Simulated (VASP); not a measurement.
# A VASP study of InSe (SCAN): structure first, properties next

How well does SCAN reproduce what experiment finds for InSe? The cell is relaxed first, and properties follow on it. The steps: full relaxation (SCAN), second relaxation, single point with fields (SCAN), band structure (SCAN), density of states (SCAN), vibrations at Γ (SCAN) and band structure (SCAN + SOC). Left out of this account: 1 further run (bands with SCAN: it shows nothing beyond the runs told). The start is a computed cell from the Materials Project.

Program: VASP 6.6.1. Level of theory: SCAN; plane waves and PAW (In_d, Se), in the first sound run; inputs show where later runs differ. Results are calculated unless marked as measured.

The experiments to compare with:

For InSe, beta polytype, hexagonal (single crystal grown by modified Bridgman-Stockbarger method), “Indium selenide: an insight into electronic band structure and surface excitations” (2017, pmc:5469805) gives, by X-ray diffraction: lattice constant a (a = b) 4.005 ± 0.004 Å; lattice constant c 16.66 ± 0.004 Å.

### 1. Starting point

Before any relaxation, the start is as follows. Symmetry: P6_3/mmc, No. 194, hexagonal system. Conventional cell: a = 4.042 Å, b = 4.042 Å, c = 17.428 Å, α = 90.00°, β = 90.00°, γ = 120.00°. In has 3 Se at 2.65 Å and 1 In at 2.80 Å nearest. Nearest to Se lie 3 In at 2.65 Å. Farther neighbours and most contacts between anions are not listed.

### 2. Full relaxation (SCAN)

Properties are meant for the cell that this level of theory prefers, so cell and atoms are relaxed first (ISIF = 3) until forces and stress are small; EDIFFG sets the threshold. SCAN adds the kinetic-energy density; it is numerically more delicate than r2SCAN.

Contents of INCAR:

```
SYSTEM = InSe
PREC = Accurate
ENCUT = 400
EDIFF = 1E-06
NELM = 100
ISMEAR = 0
SIGMA = 0.05
LREAL = .FALSE.
ALGO = Normal
METAGGA = SCAN
LASPH = .TRUE.
NBANDS = 47
LORBIT = 11
LWAVE = .FALSE.
LCHARG = .FALSE.
KPAR = 4
IBRION = 2
NSW = 60
ISIF = 3
EDIFFG = -0.01
```

Contents of POSCAR:

```
InSe
1.0
    4.0417341675      0.0000000000      0.0000000000
   -2.0208670837      3.5002444644      0.0000000000
    0.0000000000      0.0000000000     17.4284434000
In Se
4 4
Direct
    0.3333333300      0.6666666700      0.3303039600
    0.6666666700      0.3333333300      0.8303039600
    0.6666666700      0.3333333300      0.6696960400
    0.3333333300      0.6666666700      0.1696960400
    0.3333333300      0.6666666700      0.5973247600
    0.6666666700      0.3333333300      0.0973247600
    0.6666666700      0.3333333300      0.4026752400
    0.3333333300      0.6666666700      0.9026752400
```

Contents of KPOINTS:

```
Automatic mesh
0
Gamma
8 8 2
0 0 0
```

The projector-augmented-wave data sets are In_d and Se (PBE family, release 64).

The run is started by

```console
$ mpirun -np 4 vasp_std
```

The log of the run:

```text
[banner, memory and clock lines left out]
running    4 mpi-ranks, on    1 nodes
 distrk:  each k-point on    1 cores,    4 groups
 distr:  one band on    1 cores,    1 groups

 POSCAR found type information on POSCAR InSe
 POSCAR found :  2 types and       8 ions
|                                                                             |
|               ----> ADVICE to this user running VASP <----                  |
|                                                                             |
|     You enforced a specific xc type in the INCAR file but a different       |
|     [... a line on the potential file left out ...]
|     I HOPE YOU KNOW WHAT YOU ARE DOING!                                     |
|                                                                             |

 LDA part: xc-table for (None), standard interpolation
 POSCAR, INCAR and KPOINTS ok, starting setup
 FFT: planning ... GRIDC
 FFT: planning ... GRID_SOFT
 FFT: planning ... GRID
 WAVECAR not read
 entering main loop
       N       E                     dE             d eps       ncg     rms          rms(c)
DAV:   1     0.529947286711E+03    0.52995E+03   -0.30203E+04  1896   0.151E+03
DAV:   2    -0.127015673499E+03   -0.65696E+03   -0.63777E+03  1895   0.421E+02
DAV:   3    -0.226541156898E+03   -0.99525E+02   -0.96835E+02  2286   0.186E+02
DAV:   4    -0.232504831214E+03   -0.59637E+01   -0.59291E+01  2264   0.465E+01
DAV:   5    -0.232741625476E+03   -0.23679E+00   -0.23673E+00  2534   0.870E+00    0.884E+00
DAV:   6    -0.218551388294E+03    0.14190E+02   -0.60578E+00  2424   0.395E+01    0.553E+00
DAV:   7    -0.218590161636E+03   -0.38773E-01   -0.18505E+00  2241   0.638E+00    0.376E+00
DAV:   8    -0.218618463062E+03   -0.28301E-01   -0.16274E-01  3137   0.277E+00    0.349E+00
DAV:   9    -0.218616920694E+03    0.15424E-02   -0.12501E-02  2477   0.800E-01    0.273E+00
DAV:  10    -0.218605943181E+03    0.10978E-01   -0.18448E-02  2267   0.104E+00    0.356E-01
DAV:  11    -0.218605183444E+03    0.75974E-03   -0.23123E-03  2542   0.266E-01    0.238E-01
DAV:  12    -0.218605176199E+03    0.72455E-05   -0.16976E-04  2522   0.103E-01    0.295E-01
DAV:  13    -0.218605631412E+03   -0.45521E-03   -0.97557E-04  2662   0.282E-01    0.639E-02
DAV:  14    -0.218605573150E+03    0.58262E-04   -0.80306E-05  2178   0.522E-02    0.553E-02
DAV:  15    -0.218605644902E+03   -0.71752E-04   -0.13857E-05  2662   0.234E-02    0.574E-02
DAV:  16    -0.218605495512E+03    0.14939E-03   -0.25315E-05  2495   0.447E-02    0.172E-02
DAV:  17    -0.218605519606E+03   -0.24094E-04   -0.30942E-06  1637   0.199E-02    0.125E-02
DAV:  18    -0.218605515060E+03    0.45459E-05   -0.63574E-07  1311   0.509E-03    0.848E-03
DAV:  19    -0.218605511422E+03    0.36379E-05   -0.33008E-07  1248   0.408E-03    0.570E-03
DAV:  20    -0.218605505270E+03    0.61524E-05   -0.14533E-07  1255   0.312E-03    0.197E-03
DAV:  21    -0.218605502249E+03    0.30204E-05   -0.41576E-08  1213   0.148E-03    0.648E-04
DAV:  22    -0.218605500285E+03    0.19640E-05   -0.16243E-08  1213   0.116E-03    0.206E-04
DAV:  23    -0.218605500145E+03    0.14053E-06   -0.83894E-09  1199   0.726E-04
   1 F= -.21860550E+03 E0= -.21860550E+03  d E =-.218606E+03
 curvature:   0.00 expect dE= 0.000E+00 dE for cont linesearch  0.000E+00
 trial: gam= 0.00000 g(F)=  0.143E-02 g(S)=  0.147E-01 ort = 0.000E+00 (trialstep = 0.100E+01)
 search vector abs. value=  0.161E-01
 bond charge predicted
       N       E                     dE             d eps       ncg     rms          rms(c)
DAV:   1    -0.218764305039E+03   -0.15880E+00   -0.47353E+00  2446   0.251E+01    0.298E+00
DAV:   2    -0.218627991257E+03    0.13631E+00   -0.46913E-01  2323   0.895E+00    0.901E-01
DAV:   3    -0.218605512140E+03    0.22479E-01   -0.64123E-02  2493   0.307E+00    0.564E-01
DAV:   4    -0.218606431044E+03   -0.91890E-03   -0.83375E-03  2531   0.505E-01    0.446E-01
DAV:   5    -0.218607580104E+03   -0.11491E-02   -0.64004E-04  2635   0.204E-01    0.220E-01
DAV:   6    -0.218609069578E+03   -0.14895E-02   -0.94669E-04  2535   0.356E-01    0.939E-02
DAV:   7    -0.218608644115E+03    0.42546E-03   -0.15231E-04  2119   0.872E-02    0.465E-02
DAV:   8    -0.218608733205E+03   -0.89090E-04   -0.41747E-05  2364   0.467E-02    0.479E-02
DAV:   9    -0.218608904303E+03   -0.17110E-03   -0.71757E-06  2185   0.159E-02    0.125E-02
DAV:  10    -0.218608908476E+03   -0.41726E-05   -0.12066E-06  1387   0.732E-03    0.501E-03
DAV:  11    -0.218608910536E+03   -0.20598E-05   -0.27971E-07  1122   0.402E-03    0.542E-03
DAV:  12    -0.218608897713E+03    0.12822E-04   -0.94583E-08  1087   0.239E-03    0.131E-03
DAV:  13    -0.218608893863E+03    0.38507E-05   -0.36418E-08  1094   0.173E-03    0.115E-03
DAV:  14    -0.218608893846E+03    0.16623E-07   -0.19479E-08  1059   0.105E-03
   2 F= -.21860889E+03 E0= -.21860889E+03  d E =-.339370E-02
[... from here on, the cycles between the ionic steps are left out ...]
   3 F= -.21860995E+03 E0= -.21860995E+03  d E =-.444512E-02
   4 F= -.21860981E+03 E0= -.21860981E+03  d E =-.431033E-02
   5 F= -.21861083E+03 E0= -.21861083E+03  d E =-.102183E-02
   6 F= -.21861083E+03 E0= -.21861083E+03  d E =-.102379E-02
   7 F= -.21861102E+03 E0= -.21861102E+03  d E =-.190668E-03
   8 F= -.21861129E+03 E0= -.21861129E+03  d E =-.452349E-03
   9 F= -.21861056E+03 E0= -.21861056E+03  d E =0.277276E-03
  10 F= -.21861121E+03 E0= -.21861121E+03  d E =-.377296E-03
  11 F= -.21861161E+03 E0= -.21861161E+03  d E =-.401424E-03
  12 F= -.21861233E+03 E0= -.21861233E+03  d E =-.111421E-02
  13 F= -.21861210E+03 E0= -.21861210E+03  d E =0.223330E-03
 trial-energy change:    0.000223  1 .order   -0.000049   -0.000300    0.000203
 step:   0.6627(harm=  0.6627)  dis= 0.00120  next Energy=  -218.612415 (dE=-0.896E-04)
 bond charge predicted
       N       E                     dE             d eps       ncg     rms          rms(c)
DAV:   1    -0.218612704168E+03   -0.60080E-03   -0.37621E-02  2812   0.161E+00    0.177E-01
DAV:   2    -0.218612609491E+03    0.94677E-04   -0.20144E-03  2535   0.522E-01    0.640E-02
DAV:   3    -0.218612476190E+03    0.13330E-03   -0.29404E-04  2367   0.192E-01    0.333E-02
DAV:   4    -0.218612359330E+03    0.11686E-03   -0.63311E-05  2399   0.506E-02    0.195E-02
DAV:   5    -0.218612282255E+03    0.77075E-04   -0.62147E-06  1983   0.150E-02    0.894E-03
DAV:   6    -0.218612261586E+03    0.20669E-04   -0.12379E-06  1017   0.148E-02    0.320E-03
DAV:   7    -0.218612252716E+03    0.88700E-05   -0.98467E-07   961   0.742E-03    0.122E-03
DAV:   8    -0.218612251576E+03    0.11403E-05   -0.23097E-07   961   0.440E-03    0.503E-04
DAV:   9    -0.218612251635E+03   -0.59549E-07   -0.12243E-07   961   0.444E-03
  14 F= -.21861225E+03 E0= -.21861225E+03  d E =0.741319E-04
 curvature:  -1.23 expect dE=-0.421E-04 dE for cont linesearch -0.360E-06
 trial: gam=-0.07372 g(F)=  0.213E-04 g(S)=  0.130E-04 ort =-0.172E-04 (trialstep = 0.102E+01)
 search vector abs. value=  0.422E-04
 reached required accuracy - stopping structural energy minimisation
```

Run time: 15 min. Hardware: 4 MPI ranks of Intel Xeon 6975P-C (Granite Rapids), shared host; peak memory 1.5 GiB.

Lines that name or quote the potential files are left out of all logs, and their timing lines are given in words.

From OUTCAR (step 2):

```text
ion  position               nearest neighbor table
   1  0.333  0.667  0.330-   7 2.65   7 2.65   7 2.65   4 2.80
   2  0.667  0.333  0.830-   8 2.65   8 2.65   8 2.65   3 2.80
   3  0.667  0.333  0.670-   5 2.65   5 2.65   5 2.65   2 2.80
   4  0.333  0.667  0.170-   6 2.65   6 2.65   6 2.65   1 2.80
   5  0.333  0.667  0.597-   3 2.65   3 2.65   3 2.65
   6  0.667  0.333  0.097-   4 2.65   4 2.65   4 2.65
   7  0.667  0.333  0.403-   1 2.65   1 2.65   1 2.65
   8  0.333  0.667  0.903-   2 2.65   2 2.65   2 2.65

  LATTYP: Found a hexagonal cell.
 ALAT       =     4.0417341675
 C/A-ratio  =     4.3121201637

 Subroutine GETGRP returns: Found 24 space group operations
 (whereof 12 operations were pure point group operations)

The static configuration has the point symmetry D_3d.
 The point group associated with its full space group is D_6h.

 Found     20 irreducible k-points:

   k-points           NKPTS =     20   k-points in BZ     NKDIM =     20   number of bands    NBANDS=     47

   dimension x,y,z NGX =    28 NGY =   28 NGZ =  120
   dimension x,y,z NGXF=    56 NGYF=   56 NGZF=  240

   ENCUT  =  400.0 eV  29.40 Ry    5.42 a.u.   6.59  6.59 28.42*2*pi/ulx,y,z

   NELECT =      76.0000    total number of electrons

 k-points in reciprocal lattice and weights: Automatic mesh
   0.00000000  0.00000000  0.00000000       0.008
   0.12500000  0.00000000  0.00000000       0.047
   0.25000000  0.00000000  0.00000000       0.047
   0.37500000  0.00000000  0.00000000       0.047
   0.50000000  0.00000000  0.00000000       0.023
   0.12500000  0.12500000  0.00000000       0.047
   0.25000000  0.12500000  0.00000000       0.094
   0.37500000  0.12500000  0.00000000       0.094
   0.25000000  0.25000000  0.00000000       0.047
[...]
0.25000000  0.25000000  0.50000000       0.047
   0.37500000  0.25000000  0.50000000       0.047

 average (electrostatic) potential at core
       1-103.2050       2-103.2050       3-103.2050       4-103.2050       5 -58.9913
       6 -58.9913       7 -58.9913       8 -58.9913

 E-fermi :   3.7101

 k-point     1 :       0.0000    0.0000    0.0000
  band No.  band energies     occupation
    ...
     34       2.2033      2.00000
     35       2.2033      2.00000
     36       2.2890      2.00000
     37       2.2890      2.00000
     38       3.4340      2.00000
     39       4.2630      0.00000
     40       5.3221      0.00000
     41       6.0001      0.00000
     42       6.0196      0.00000
     43       7.9876      0.00000
    ...

 k-point     2 :       0.1250    0.0000    0.0000
  band No.  band energies     occupation
    ...
     34       1.9843      2.00000
     35       2.0212      2.00000
     36       2.1312      2.00000
     37       2.4375      2.00000
     38       3.3219      2.00000
     39       5.0909      0.00000
     40       5.7404      0.00000
     41       6.5771      0.00000
     42       6.6919      0.00000
     43       7.3494      0.00000
    ...

 k-point     3 :       0.2500    0.0000    0.0000
  band No.  band energies     occupation
    ...
     34       1.6047      2.00000
     35       1.6243      2.00000
     36       1.7808      2.00000
     37       2.5383      2.00000
     38       2.8720      2.00000
     39       5.7569      0.00000
     40       5.7945      0.00000
     41       5.8237      0.00000
     42       6.2066      0.00000
     43       7.7852      0.00000
    ...

  Total       -0.0056908     -0.0056908     -0.0456571     -0.0000000     -0.0000000      0.0000000
  in kB       -0.0377048     -0.0377048     -0.3025067     -0.0000000     -0.0000000      0.0000000
  external PRESSURE =      -0.1259721 kB  Pullay stress =       0.0000000 kB

  energy-cutoff  :      400.00
  volume of cell :      241.82
      direct lattice vectors                 reciprocal lattice vectors
     4.026111969 -0.000000000 -0.000000000     0.248378586  0.143401444  0.000000000
    -2.013055985  3.486715244  0.000000000     0.000000000  0.286802888 -0.000000000
    -0.000000000  0.000000000 17.225890168     0.000000000 -0.000000000  0.058052152

 POSITION                                       TOTAL-FORCE (eV/Angst)
 -----------------------------------------------------------------------------------
     -0.00000      2.32448      5.69261         0.000000     -0.000000     -0.009671
      2.01306      1.16224     14.30556        -0.000000     -0.000000     -0.009671
      2.01306      1.16224     11.53328        -0.000000      0.000000      0.009671
     -0.00000      2.32448      2.92033         0.000000     -0.000000      0.009671
     -0.00000      2.32448     10.26770        -0.000000      0.000000      0.004102
      2.01306      1.16224      1.65475         0.000000     -0.000000      0.004102
      2.01306      1.16224      6.95819         0.000000      0.000000     -0.004102
     -0.00000      2.32448     15.57114        -0.000000      0.000000     -0.004102
 -----------------------------------------------------------------------------------
    total drift:                                0.000008     -0.000005      0.000007

  FREE ENERGIE OF THE ION-ELECTRON SYSTEM (eV)
  ---------------------------------------------------
  free  energy   TOTEN  =      -218.6122516354 eV

  energy  without entropy=     -218.6122516354  energy(sigma->0) =     -218.61225164

 reached required accuracy - stopping structural energy minimisation

 total charge
# of ion       s       p       d       tot
------------------------------------------
    1        0.868   0.700   9.882  11.450
    2        0.868   0.700   9.882  11.450
    3        0.868   0.700   9.882  11.450
    4        0.868   0.700   9.882  11.450
    5        1.471   2.376   0.022   3.869
    6        1.471   2.376   0.022   3.869
    7        1.471   2.376   0.022   3.869
    8        1.471   2.376   0.022   3.869
--------------------------------------------------
tot          9.355  12.302  39.620  61.277

[... 3 further parts left out ...]
```

CONTCAR:

```
InSe
   1.00000000000000
     4.0261119692871734   -0.0000000000002240   -0.0000000000000000
    -2.0130559845939735    3.4867152438848299    0.0000000000000000
    -0.0000000000000000    0.0000000000000000   17.2258901675435112
  In              Se
     4     4
Direct
     0.3333333300000021    0.6666666699999979    0.3304684200556576
     0.6666666699999979    0.3333333300000021    0.8304684200556574
     0.6666666699999979    0.3333333300000021    0.6695315799443426
     0.3333333300000021    0.6666666699999979    0.1695315799443425
     0.3333333300000021    0.6666666699999979    0.5960620381635549
     0.6666666699999979    0.3333333300000021    0.0960620381635547
     0.6666666699999979    0.3333333300000021    0.4039379618364453
     0.3333333300000021    0.6666666699999979    0.9039379618364451
```

The gap is read on the k-mesh alone, so it is an upper bound where the band edges lie off the mesh. The bonds form layers, held to each other by dispersion, which SCAN holds only at short range, so the spacing between them may come out too wide. The PAW data sets were made with PBE, which is usual practice but a small mismatch for other functionals. The run keeps the 24 symmetry operations of its start, so it cannot find a distortion of lower symmetry.

Step by step:

| step | energy less that of the first step (eV) | largest force (eV/Å) | pressure (GPa) | volume (Å³) |
| --- | --- | --- | --- | --- |
| 1 | 0.0000 | 0.0824 | -0.55 | 246.56 |
| 2 | -0.0034 | 0.0827 | 0.19 | 242.77 |
| 3 | -0.0044 | 0.0600 | -0.10 | 244.24 |
| 4 | -0.0043 | 0.0614 | 0.05 | 243.52 |
| 5 | -0.0053 | 0.0271 | -0.03 | 243.46 |
| 6 | -0.0053 | 0.0272 | -0.03 | 243.46 |
| 7 | -0.0055 | 0.0237 | -0.02 | 243.24 |
| 8 | -0.0058 | 0.0219 | 0.02 | 242.57 |
| 9 | -0.0051 | 0.0284 | 0.10 | 241.23 |
| 10 | -0.0057 | 0.0249 | 0.04 | 242.12 |
| 11 | -0.0061 | 0.0210 | 0.01 | 242.13 |
| 12 | -0.0068 | 0.0144 | -0.07 | 242.13 |
| 13 | -0.0066 | 0.0200 | 0.02 | 241.60 |
| 14 | -0.0068 | 0.0097 | -0.01 | 241.82 |

| conventional cell, symmetrised | before | after | change |
| --- | --- | --- | --- |
| a (Å) | 4.042 | 4.026 | -0.4 % |
| b (Å) | 4.042 | 4.026 | -0.4 % |
| c (Å) | 17.428 | 17.226 | -1.2 % |
| volume (Å³/atom) | 30.82 | 30.23 | -1.9 % |

The atoms that moved most (Å, as changes of fractional coordinates times the final cell):

```
atom     dx     dy      dz  length
 Se8  0.000  0.000   0.022   0.022
 Se5  0.000  0.000  -0.022   0.022
 Se7  0.000  0.000   0.022   0.022
 Se6  0.000  0.000  -0.022   0.022
```

Final coordinates:

```xyz
8
Lattice="4.0261 0.0000 0.0000 -2.0131 3.4867 0.0000 0.0000 0.0000 17.2259" Properties=species:S:1:pos:R:3 pbc="T T T"
In    0.0000    2.3245    5.6926
In    2.0131    1.1622   14.3056
In    2.0131    1.1622   11.5333
In    0.0000    2.3245    2.9203
Se    0.0000    2.3245   10.2677
Se    2.0131    1.1622    1.6548
Se    2.0131    1.1622    6.9582
Se    0.0000    2.3245   15.5711
```

Numbers from this step:

```yaml
electrons: 76
bands: 47
irreducible_k_points: 20
symmetry_operations: 24
free_energy_toten: -218.6123 eV
fermi_energy: 3.710 eV
pressure: -0.01260 GPa
metallic: no
valence_top_at_k: 0, 0, 0
conduction_bottom_at_k: 0, 0, 0
least_direct_gap_at_k: 0, 0, 0
scf_cycles_over_all_ionic_steps: 142
gap_on_the_k_mesh: 0.8290 eV
least_direct_gap_on_the_k_mesh: 0.8290 eV
```

It ends with a largest force of 0.010 eV/Å and a pressure of -0.01 GPa.

(Continued in part 2 of 6.)

[Lines on the potential files, build, host, timing and source positions are cut from VASP's logs without a mark.]

[Logs are printed without paths, hosts, clocks, repeated set-up lines and the standing remarks that a program may print on its own settings, such as how far it seeks lower states.]

[Hosts, paths, dates, database ids (printed as entryN), source tags and the programs' standing remarks are cut or masked in the printed files.]

[A measured line is paired with the nearest computed mode of its activity, which favours agreement.]

[In band tables of VASP the shares of atoms and orbitals are scaled to a sum of 1 inside the atoms' spheres.]
